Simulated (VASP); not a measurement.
# B3Ru7: pressure against volume, fitted and tested on a withheld row

System: B3Ru7, 6 B and 14 Ru in the cell, space group P6_3mc. From the study “A VASP study of B3Ru7 (r2SCAN): structure first, properties next”.

Method: r2SCAN; plane waves and PAW (B, Ru_pv) (VASP 6.6.1). Settings shared by all rows: PAW datasets (B, Ru_pv), PAW release PBE 64, 3×3×4 k-mesh, ENCUT 420 eV, ISMEAR 1, SIGMA 0.2 eV. Spin-orbit coupling is left out; it would split some degenerate bands. The k-sampling is coarse for a metal, so the Fermi level, pressures and the shape of the cell carry errors. No search among competing phases was made, and a listed structure need not be the one stable at ambient conditions. All values are for a static lattice at zero temperature.

Each row is one run; the cell is scaled evenly and the fractional positions agree within 0.0002.

The table, with one value held back:

```
volume (Å³/atom)  pressure (GPa)
          10.678           23.50
          10.905           14.78
          11.132               ?
           11.36            0.00
          11.587           -6.24
          11.814          -11.81
          12.041          -16.79
```

**Question.** What pressure should the row at volume = 11.132 Å³/atom hold? Fit a suitable law to the other rows.

**Law.** The bulk modulus is B = −dP/d ln V, and it changes with volume, so the pressure is fitted as a parabola in u = ln(V/11.36). In symbols, P = c0 + c1 u + c2 u², with pressure in GPa.

**Fit.** Least squares on 6 rows gives c0 = 0.0054859, c1 = -331.994 and c2 = 756.725.

```
volume (Å³/atom)          u  computed      fit  computed − fit
          10.678  -0.061913     23.50   23.461           0.039
          10.905  -0.040877     14.78   14.841          -0.061
           11.36          0      0.00    0.005          -0.005
          11.587   0.019785     -6.24   -6.267           0.027
          11.814   0.039187    -11.81  -11.842           0.032
          12.041   0.058219    -16.79  -16.758          -0.032
```

At V = 11.36, where u = 0, the slope gives B = −dP/d ln V = 332 GPa. The fit crosses zero pressure at u = 1.7e-5, V = 11.36 Å³/atom.

Shape and fractional positions are held, so this modulus can lie above that of a cell free to relax.

**Prediction.** At volume = 11.132 Å³/atom, u = -0.020275, so the law predicts 7.048 GPa. The computed value is 6.98 GPa, 0.068 below the prediction (1.0 % of it). The row lies between fitted rows, so this is an interpolation. The miss is 1.8 times the rms residual of the fit, 0.037.

Wall times in the study that this comes from, which may hold more runs than are used here (VASP, SCF, r2SCAN, B3Ru7, 20 atoms, k-mesh 3×3×4, cutoff 420 eV): 7 runs, 78 s to 2.1 min each, on 8 MPI ranks of Intel Xeon Platinum 8559C (Emerald Rapids), shared host.

[Lines on the potential files, build, host, timing and source positions are cut from VASP's logs without a mark.]

[Logs are printed without paths, hosts, clocks, repeated set-up lines and the standing remarks that a program may print on its own settings, such as how far it seeks lower states.]

[Hosts, paths, dates, database ids (printed as entryN), source tags and the programs' standing remarks are cut or masked in the printed files.]

[A measured line is paired with the nearest computed mode of its activity, which favours agreement.]

[In band tables of VASP the shares of atoms and orbitals are scaled to a sum of 1 inside the atoms' spheres.]
